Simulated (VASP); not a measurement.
# ZrHg3 (Pm-3m) in VASP: further runs

The runs below take ZrHg3 through single point, with r2SCAN.

All numbers are computed with VASP 6.6.1; they aren't measurements. Logs are shortened: lines on timing, memory, paths and dates and some standing lists are left out, and cuts for length are marked.

**1. The cell of the first run**

It takes space group Pm-3m (No. 221, cubic). The conventional cell has a = 4.365 Å, b = 4.365 Å, c = 4.365 Å, α = 90.00°, β = 90.00°, γ = 90.00°. Zr (site symmetry m-3m) has 12 Hg at 3.09 Å within 4.1 Å. Within 4.1 Å of Hg (site symmetry 4/mmm) lie 4 Zr at 3.09 Å and 8 Hg at 3.09 Å.

**2. Single point, r2SCAN**

POSCAR

```
ZrHg3
1.0
    4.3652000000      0.0000000000      0.0000000000
    0.0000000000      4.3652000000      0.0000000000
    0.0000000000      0.0000000000      4.3652000000
Zr Hg
1 3
Direct
    0.0000000000      0.0000000000      0.0000000000
    0.0000000000      0.5000000000      0.5000000000
    0.5000000000      0.0000000000      0.5000000000
    0.5000000000      0.5000000000      0.0000000000
```

INCAR.step1

```
SYSTEM = ZrHg3
PREC = Accurate ; ENCUT = 550
ISMEAR = 0 ; SIGMA = 0.1
LREAL = .False. ; LASPH = .True.
NELM = 120 ; NBANDS = 32
GGA = PE ; ALGO = Normal
EDIFF = 1E-5 ; LWAVE = .True.
LCHARG = .False. ; GGA_COMPAT = .False.
```

INCAR.step2

```
SYSTEM = ZrHg3
PREC = Accurate ; ENCUT = 550
EDIFF = 1E-6 ; ISMEAR = 0
SIGMA = 0.1 ; LREAL = .False.
LASPH = .True. ; NELM = 120
ALGO = Normal ; ISIF = 2
LWAVE = .False. ; LCHARG = .True.
METAGGA = R2SCAN ; LMIXTAU = .True.
LELF = .True. ; LVHAR = .True.
NBANDS = 32 ; ISTART = 1
GGA_COMPAT = .False.
```

KPOINTS

```
Automatic mesh
0
Gamma
  4 4 4
  0 0 0
```

Potentials or basis: VASP PAW PBE potentials, release 64 (Zr_sv, Hg).

Run with:

```sh
cat potpaw_PBE.64/Zr_sv/POTCAR potpaw_PBE.64/Hg/POTCAR > POTCAR
cp INCAR.step1 INCAR
mpirun -np 1 vasp_std > vasp.out
cp INCAR.step2 INCAR
mpirun -np 1 vasp_std > vasp.out
```

OUTCAR:

```text
SYSTEM = ZrHg3
   PREC = Accurate
   ENCUT = 550
   EDIFF = 1E-6
   ISMEAR = 0
   LREAL = .False.
   LASPH = .True.
   NELM = 120
   ISIF = 2
   METAGGA = R2SCAN
   ISTART = 1

 ion  position               nearest neighbor table
   1  0.000  0.000  0.000-   2 3.09   3 3.09   4 3.09   2 3.09   3 3.09   2 3.09   4 3.09   2 3.09
                             3 3.09   4 3.09   3 3.09   4 3.09
   2  0.000  0.500  0.500-   1 3.09   3 3.09   4 3.09   1 3.09   4 3.09   1 3.09   3 3.09   1 3.09
                             3 3.09   4 3.09   4 3.09   3 3.09
   3  0.500  0.000  0.500-   1 3.09   2 3.09   4 3.09   1 3.09   4 3.09   2 3.09   4 3.09   4 3.09
                             1 3.09   2 3.09   1 3.09   2 3.09
   4  0.500  0.500  0.000-   1 3.09   2 3.09   3 3.09   2 3.09   3 3.09   1 3.09   3 3.09   3 3.09
                             1 3.09   2 3.09   2 3.09   1 3.09

  LATTYP: Found a simple cubic cell.
 ALAT       =     4.3652000000

  Lattice vectors:

 A1 = (   4.3652000000,   0.0000000000,   0.0000000000)
 A2 = (   0.0000000000,   4.3652000000,   0.0000000000)
 A3 = (   0.0000000000,   0.0000000000,   4.3652000000)

Analysis of symmetry for initial positions (statically):
=====================================================================
 Subroutine PRICEL returns:
 Original cell was already a primitive cell.

 Routine SETGRP: Setting up the symmetry group for a
 simple cubic supercell.

 Subroutine GETGRP returns: Found 48 space group operations
 (whereof 48 operations were pure point group operations)
 out of a pool of 48 trial point group operations.

The static configuration has the point symmetry O_h .

Analysis of symmetry for dynamics (positions and initial velocities):
=====================================================================
 Subroutine PRICEL returns:
 Original cell was already a primitive cell.

 Routine SETGRP: Setting up the symmetry group for a
 simple cubic supercell.

 Subroutine GETGRP returns: Found 48 space group operations
 (whereof 48 operations were pure point group operations)
 out of a pool of 48 trial point group operations.

The dynamic configuration has the point symmetry O_h .

 Subroutine INISYM returns: Found 48 space group operations
 (whereof 48 operations are pure point group operations),
 and found     1 'primitive' translations

----------------------------------------------------------------------------------------

                                     Primitive cell

  volume of cell :      83.1788

  direct lattice vectors                    reciprocal lattice vectors
     4.365200000  0.000000000  0.000000000     0.229084578  0.000000000  0.000000000
     0.000000000  4.365200000  0.000000000     0.000000000  0.229084578  0.000000000
     0.000000000  0.000000000  4.365200000     0.000000000  0.000000000  0.229084578

  length of vectors
     4.365200000  4.365200000  4.365200000     0.229084578  0.229084578  0.229084578

  position of ions in fractional coordinates (direct lattice)
     0.000000000  0.000000000  0.000000000
     0.000000000  0.500000000  0.500000000
     0.500000000  0.000000000  0.500000000
     0.500000000  0.500000000  0.000000000

  ion indices of the primitive-cell ions
   primitive index   ion index
                 1           1
                 2           2
                 3           3
                 4           4

----------------------------------------------------------------------------------------

 KPOINTS: Automatic mesh

Automatic generation of k-mesh.
 Grid dimensions read from file:
 generate k-points for:    4    4    4

 Generating k-lattice:

  Cartesian coordinates                     Fractional coordinates (reciprocal lattice)
     0.057271145  0.000000000  0.000000000     0.250000000  0.000000000  0.000000000
     0.000000000  0.057271145  0.000000000     0.000000000  0.250000000  0.000000000
     0.000000000  0.000000000  0.057271145     0.000000000  0.000000000  0.250000000

  Length of vectors
     0.057271145  0.057271145  0.057271145

  Shift w.r.t. Gamma in fractional coordinates (k-lattice)
     0.000000000  0.000000000  0.000000000

 Subroutine IBZKPT returns following result:
 ===========================================

 Found     10 irreducible k-points:

 Following reciprocal coordinates:
            Coordinates               Weight
  0.000000  0.000000  0.000000      1.000000
  0.250000  0.000000  0.000000      6.000000
  0.500000  0.000000  0.000000      3.000000
  0.250000  0.250000  0.000000     12.000000
  0.500000  0.250000  0.000000     12.000000
  0.500000  0.500000  0.000000      3.000000
  0.250000  0.250000  0.250000      8.000000
  0.500000  0.250000  0.250000     12.000000
  0.500000  0.500000  0.250000      6.000000
  0.500000  0.500000  0.500000      1.000000
   k-points           NKPTS =     10   k-points in BZ     NKDIM =     10   number of bands    NBANDS=     32
   number of dos      NEDOS =    301   number of ions     NIONS =      4
   total plane-waves  NPLWV =  46656
   dimension x,y,z NGX =    36 NGY =   36 NGZ =   36
   dimension x,y,z NGXF=    72 NGYF=   72 NGZF=   72
   ions per type =               1   3
   NGX,Y,Z   is equivalent  to a cutoff of  13.71, 13.71, 13.71 a.u.
   NGXF,Y,Z  is equivalent  to a cutoff of  27.42, 27.42, 27.42 a.u.
 SYSTEM =  ZrHg3
   PREC   = accura    normal or accurate (medium, high low for compatibility)
   ISTART =      1    job   : 0-new  1-cont  2-samecut
   ICHARG =      0    charge: 1-file 2-atom 10-const
   ISPIN  =      1    spin polarized calculation?
   LNONCOLLINEAR =      F non collinear calculations
   LSORBIT =      F    spin-orbit coupling
   LASPH  =      T    aspherical Exc in radial PAW
   ENCUT  =  550.0 eV  40.42 Ry    6.36 a.u.   8.35  8.35  8.35*2*pi/ulx,y,z
   NELM   =    120;   NELMIN=  2; NELMDL=  0     # of ELM steps
   EDIFF  = 0.1E-05   stopping-criterion for ELM
   LREAL  =      F    real-space projection
   EDIFFG = 0.1E-04   stopping-criterion for IOM
   NSW    =      0    number of steps for IOM
   IBRION =     -1    ionic relax: 0-MD 1-quasi-New 2-CG
   NFREE  =      0    steps in history (QN), initial steepest desc. (CG)
   ISIF   =      2    stress and relaxation
   ISYM   =      2    0-nonsym 1-usesym 2-fastsym
   POTIM  = 0.5000    time-step for ionic-motion
   TEBEG  =    0.0;   TEEND  =   0.0 temperature during run
   PSTRESS=    0.0 pullay stress
   NELECT =      48.0000    total number of electrons
   NUPDOWN=      -1.0000    fix difference up-down
   EMIN   =  10.00;   EMAX   =-10.00  energy-range for DOS
   EFERMI =   0.00;   METHOD = LEGACY
   ISMEAR =     0;   SIGMA  =   0.10  broadening in eV -4-tet -1-fermi 0-gaus
   EFERMI_NEDOS =   21; number of points for ismear=-14 and -15
   IALGO  =     38    algorithm
   IMIX   =      4    mixing-type and parameters
     AMIX     =   0.40;   BMIX     =  1.00
     AMIX_MAG =   1.60;   BMIX_MAG =  1.00
  volume/ion in A,a.u.               =      20.79       140.33
  Fermi-wavevector in a.u.,A,eV,Ry     =   1.362964  2.575629 25.275152  1.857671
  Thomas-Fermi vector in A             =   2.489408
   LORBIT       =      0    0 simple, 1 ext, 2 COOP (PROOUT), +10 PAW based schemes
   METAGGA = R2SCAN    functional components
   LHFCALC =     F    Hartree Fock is set to
   AEXX    =    0.0000 exact exchange contribution
   IVDW    =     0    specifies the selected vdW correction
   LEPSILON=     F    determine dielectric tensor
   LRPA    =     F    only Hartree local field effects (RPA)
 non-spin polarized calculation
 Gauss-broadening in eV      SIGMA  =   0.10
  energy-cutoff  :      550.00
  volume of cell :       83.18
 maximum number of plane-waves:      2469
 NGX is ok and might be reduce to    36
   NGX = 17   NGY = 17   NGZ = 17

 number of electron      48.0000007 magnetization

 Free energy of the ion-electron system (eV)
  ---------------------------------------------------
  ext. energy  EPLUGINS =         0.00000000
  ---------------------------------------------------
  free energy    TOTEN  =      -171.04059387 eV

  energy without entropy =     -171.00390089  energy(sigma->0) =     -171.02224738

 E-fermi :   5.4688     XC(G=0): -12.4934

 val. band max:        5.4244576106   @ k =   0.2500   0.2500   0.0000
 cond. band min:       5.5051560804   @ k =   0.2500   0.2500   0.0000
 fundamental gap:      0.0806984698
 Fermi energy:         5.4687972153

 k-point     1 :       0.0000    0.0000    0.0000
  band No.  band energies     occupation
      1     -45.5474      2.00000
      2     -22.8811      2.00000
      3     -22.8811      2.00000
      4     -22.8811      2.00000
      5      -4.4925      2.00000
      6      -3.4340      2.00000
[... 24 lines left out ...]
     31      12.2885      0.00000
     32      12.5274      0.00000

 k-point     2 :       0.2500    0.0000    0.0000
  band No.  band energies     occupation
      1     -45.5468      2.00000
      2     -22.8983      2.00000
      3     -22.8823      2.00000
      4     -22.8823      2.00000
      5      -3.9061      2.00000
      6      -3.2192      2.00000
[... 24 lines left out ...]
     31      12.7321      0.00000
     32      12.7321      0.00000

 k-point     3 :       0.5000    0.0000    0.0000
  band No.  band energies     occupation
      1     -45.5463      2.00000
      2     -22.9153      2.00000
      3     -22.8835      2.00000
      4     -22.8835      2.00000
      5      -3.1896      2.00000
      6      -3.0701      2.00000
[... 24 lines left out ...]
     31      11.2603      0.00000
     32      11.2603      0.00000

 k-point     4 :       0.2500    0.2500    0.0000
  band No.  band energies     occupation
      1     -45.5464      2.00000
      2     -22.8994      2.00000
      3     -22.8947      2.00000
      4     -22.8834      2.00000
      5      -3.4763      2.00000
      6      -3.0572      2.00000
[... 164 lines left out ...]
     31      11.8527      0.00000
     32      13.7624      0.00000

 k-point     9 :       0.5000    0.5000    0.2500
  band No.  band energies     occupation
      1     -45.5453      2.00000
      2     -22.9044      2.00000
      3     -22.9044      2.00000
      4     -22.8931      2.00000
      5      -3.1926      2.00000
      6      -3.1926      2.00000
[... 24 lines left out ...]
     31      10.1574      0.00000
     32      12.1947      0.00000

 k-point    10 :       0.5000    0.5000    0.5000
  band No.  band energies     occupation
      1     -45.5451      2.00000
      2     -22.9007      2.00000
      3     -22.9007      2.00000
      4     -22.9007      2.00000
      5      -3.4452      2.00000
      6      -3.4452      2.00000
[... 24 lines left out ...]
     31       9.7930      0.00000
     32      10.5956      0.00000

------------------------ aborting loop because EDIFF is reached ----------------------------------------

  FORCE on cell =-STRESS in cart. coord.  units (eV):
  Direction    XX          YY          ZZ          XY          YZ          ZX
  --------------------------------------------------------------------------------------
  -------------------------------------------------------------------------------------
  Total        2.0810757      2.0810757      2.0810757     -0.0000000      0.0000000     -0.0000000
  in kB       40.0853819     40.0853819     40.0853819     -0.0000000      0.0000000     -0.0000000
  external PRESSURE =      40.0853819 kB  Pullay stress =       0.0000000 kB

 VOLUME and BASIS-vectors are now :
 -----------------------------------------------------------------------------
  energy-cutoff  :      550.00
  volume of cell :       83.18
      direct lattice vectors                 reciprocal lattice vectors
     4.365200000  0.000000000  0.000000000     0.229084578  0.000000000  0.000000000
     0.000000000  4.365200000  0.000000000     0.000000000  0.229084578  0.000000000
     0.000000000  0.000000000  4.365200000     0.000000000  0.000000000  0.229084578

 POSITION                                       TOTAL-FORCE (eV/Angst)
 -----------------------------------------------------------------------------------
      0.00000      0.00000      0.00000         0.000000      0.000000      0.000000
      0.00000      2.18260      2.18260         0.000000      0.000000      0.000000
      2.18260      0.00000      2.18260         0.000000      0.000000      0.000000
      2.18260      2.18260      0.00000         0.000000      0.000000      0.000000
 -----------------------------------------------------------------------------------
    total drift:                                0.000000      0.000000      0.000000

  FREE ENERGIE OF THE ION-ELECTRON SYSTEM (eV)
  ---------------------------------------------------
  free  energy   TOTEN  =      -171.0405938661 eV

  energy  without entropy=     -171.0039008922  energy(sigma->0) =     -171.02224738
```

It took 2.9 min on 1 thread of Intel Xeon 8259CL, shared host; peak memory 0.22 GiB.

What came out:

```
Free energy            : -171.0406 eV
Pressure               : 4.0 GPa
Band gap on the k mesh : zero (band 24 reaches 5.71 eV, above the bottom of band 25 at 4.07 eV)
```

Caveat: the PAW data sets were made with another functional, which shifts forces and pressure a little; spin-orbit coupling is left out, which moves the levels of the heavy elements.

**3. Single point, r2SCAN**

POSCAR is that of step 2.

INCAR.step1

```
ALGO     = Normal         # electronic algorithm
EDIFF    = 1E-5           # SCF threshold, eV
ENCUT    = 550            # plane-wave cutoff, eV
GGA      = PE             # functional
GGA_COMPAT= False        
ISMEAR   = 0              # smearing method
LASPH    = True           # aspherical terms in the spheres
LCHARG   = False          # write CHGCAR
LREAL    = False          # projectors in reciprocal space
LWAVE    = True           # write WAVECAR
NBANDS   = 32             # bands
NELM     = 120            # most SCF steps
PREC     = Accurate       # precision mode
SIGMA    = 0.1            # smearing width, eV
```

INCAR.step2

```
ALGO     = Normal         # electronic algorithm
EDIFF    = 1E-6           # SCF threshold, eV
ENCUT    = 550            # plane-wave cutoff, eV
GGA_COMPAT= False        
ISIF     = 2              # what is computed and relaxed
ISMEAR   = 0              # smearing method
ISTART   = 1            
LASPH    = True           # aspherical terms in the spheres
LCHARG   = False          # write CHGCAR
LMIXTAU  = True         
LREAL    = False          # projectors in reciprocal space
LWAVE    = False          # write WAVECAR
METAGGA  = R2SCAN         # meta-GGA
NBANDS   = 32             # bands
NELM     = 120            # most SCF steps
PREC     = Accurate       # precision mode
SIGMA    = 0.1            # smearing width, eV
```

KPOINTS

```
k-points
0
Gamma
  5 5 5
```

Potentials or basis: VASP PAW PBE potentials, release 64 (Zr_sv, Hg).

Run with:

```sh
cat potpaw_PBE.64/Zr_sv/POTCAR potpaw_PBE.64/Hg/POTCAR > POTCAR
cp INCAR.step1 INCAR
mpirun -np 1 vasp_std > vasp.out
cp INCAR.step2 INCAR
mpirun -np 1 vasp_std > vasp.out
```

OUTCAR:

```text
EDIFF = 1E-6
   ENCUT = 550
   ISIF = 2
   ISMEAR = 0
   ISTART = 1
   LASPH = True
   LREAL = False
   METAGGA = R2SCAN
   NELM = 120
   PREC = Accurate

 ion  position               nearest neighbor table
   1  0.000  0.000  0.000-   2 3.09   3 3.09   4 3.09   2 3.09   3 3.09   2 3.09   4 3.09   2 3.09
                             3 3.09   4 3.09   3 3.09   4 3.09
   2  0.000  0.500  0.500-   1 3.09   3 3.09   4 3.09   1 3.09   4 3.09   1 3.09   3 3.09   1 3.09
                             3 3.09   4 3.09   4 3.09   3 3.09
[... 539 lines left out ...]
  --------------------------------------------------------------------------------------
  -------------------------------------------------------------------------------------
  Total        1.9007863      1.9007863      1.9007863      0.0000000      0.0000000      0.0000000
  in kB       36.6126736     36.6126736     36.6126736      0.0000000      0.0000000      0.0000000
  external PRESSURE =      36.6126736 kB  Pullay stress =       0.0000000 kB

 VOLUME and BASIS-vectors are now :
 -----------------------------------------------------------------------------
  energy-cutoff  :      550.00
  volume of cell :       83.18
      direct lattice vectors                 reciprocal lattice vectors
     4.365200000  0.000000000  0.000000000     0.229084578  0.000000000  0.000000000
     0.000000000  4.365200000  0.000000000     0.000000000  0.229084578  0.000000000
     0.000000000  0.000000000  4.365200000     0.000000000  0.000000000  0.229084578

 POSITION                                       TOTAL-FORCE (eV/Angst)
 -----------------------------------------------------------------------------------
      0.00000      0.00000      0.00000         0.000000      0.000000      0.000000
      0.00000      2.18260      2.18260         0.000000      0.000000      0.000000
      2.18260      0.00000      2.18260         0.000000      0.000000      0.000000
      2.18260      2.18260      0.00000         0.000000      0.000000      0.000000
 -----------------------------------------------------------------------------------
    total drift:                                0.000000      0.000000      0.000000

  FREE ENERGIE OF THE ION-ELECTRON SYSTEM (eV)
  ---------------------------------------------------
  free  energy   TOTEN  =      -171.1315186568 eV

  energy  without entropy=     -171.1111440482  energy(sigma->0) =     -171.12133135
```

Run time: 2.4 min. Hardware: 1 thread of Intel Xeon 8259CL, shared host; peak memory 0.22 GiB.

Results:

* Free energy: -171.1315 eV
* Pressure: 3.7 GPa
* Band gap on the k mesh: zero (band 24 reaches 5.86 eV, above the bottom of band 25 at 4.41 eV)

Caveat: the PAW data sets were made with another functional, which shifts forces and pressure a little; spin-orbit coupling is left out, which moves the levels of the heavy elements.

**4. Single point, r2SCAN**

POSCAR is that of step 3.

INCAR.step1

```
PREC = Accurate ; ENCUT = 550
ISMEAR = 0 ; SIGMA = 0.1
LREAL = F ; LASPH = T
NELM = 120 ; NBANDS = 32
GGA = PE ; ALGO = Normal
EDIFF = 1E-5 ; LWAVE = T
LCHARG = F ; GGA_COMPAT = F
```

INCAR.step2

```
PREC = Accurate ; ENCUT = 550
EDIFF = 1E-6 ; ISMEAR = 0
SIGMA = 0.1 ; LREAL = F
LASPH = T ; NELM = 120
ALGO = Normal ; ISIF = 2
LWAVE = F ; LCHARG = F
METAGGA = R2SCAN ; LMIXTAU = T
NBANDS = 32 ; ISTART = 1
GGA_COMPAT = F
```

KPOINTS

```
Automatic mesh
0
Gamma
  6 6 6
```

Run with:

```sh
cat potpaw_PBE.64/Zr_sv/POTCAR potpaw_PBE.64/Hg/POTCAR > POTCAR
cp INCAR.step1 INCAR
mpirun -np 1 vasp_std > vasp.out
cp INCAR.step2 INCAR
mpirun -np 1 vasp_std > vasp.out
```

Wall time 4.6 min (1 thread of Intel Xeon 8259CL, shared host); peak memory 0.25 GiB.

The run converged. Its results:

- Free energy: -171.1831 eV
- Pressure: 3.6 GPa
- Band gap on the k mesh: zero (band 24 reaches 6.12 eV, above the bottom of band 25 at 4.05 eV)

Levels at points of the mesh, in eV from the Fermi level:
| k point | band 22 | band 23 | band 24 | band 25 | band 26 | band 27 |
| --- | --- | --- | --- | --- | --- | --- |
| (0.00, 0.00, 0.00) | -0.98 | 0.05 | 0.05 | 0.05 | 2.28 | 2.28 |
| (0.50, 0.00, 0.00) | -0.53 | -0.53 | -0.15 | 0.60 | 1.64 | 2.15 |
| (0.50, 0.50, 0.00) | -3.85 | -3.12 | 0.20 | 0.20 | 1.84 | 2.75 |
| (0.50, 0.50, 0.50) | -2.86 | -2.12 | -1.42 | -1.42 | -1.42 | 2.42 |

Caveat: the PAW data sets were made with another functional, which shifts forces and pressure a little; spin-orbit coupling is left out, which moves the levels of the heavy elements.

**5. The runs side by side**

```tsv
k mesh	gap on the mesh (eV)	pressure (GPa)
4 × 4 × 4	none	4.0
5 × 5 × 5	none	3.7
6 × 6 × 6	none	3.6
```

Alike in all rows: task single point; level r2SCAN; potentials or basis VASP PAW PBE potentials, release 64 (Zr_sv, Hg); no spin polarisation; cell as given; cutoff (eV) 550; smearing gaussian 0.1 eV.

Every run on the cell as given and a fine mesh finds a metal.

Caveats: the PAW data sets were made with another functional, which shifts forces and pressure a little; spin-orbit coupling is left out, which moves the levels of the heavy elements.

Absolute energies hang on the potentials; compare differences alone.
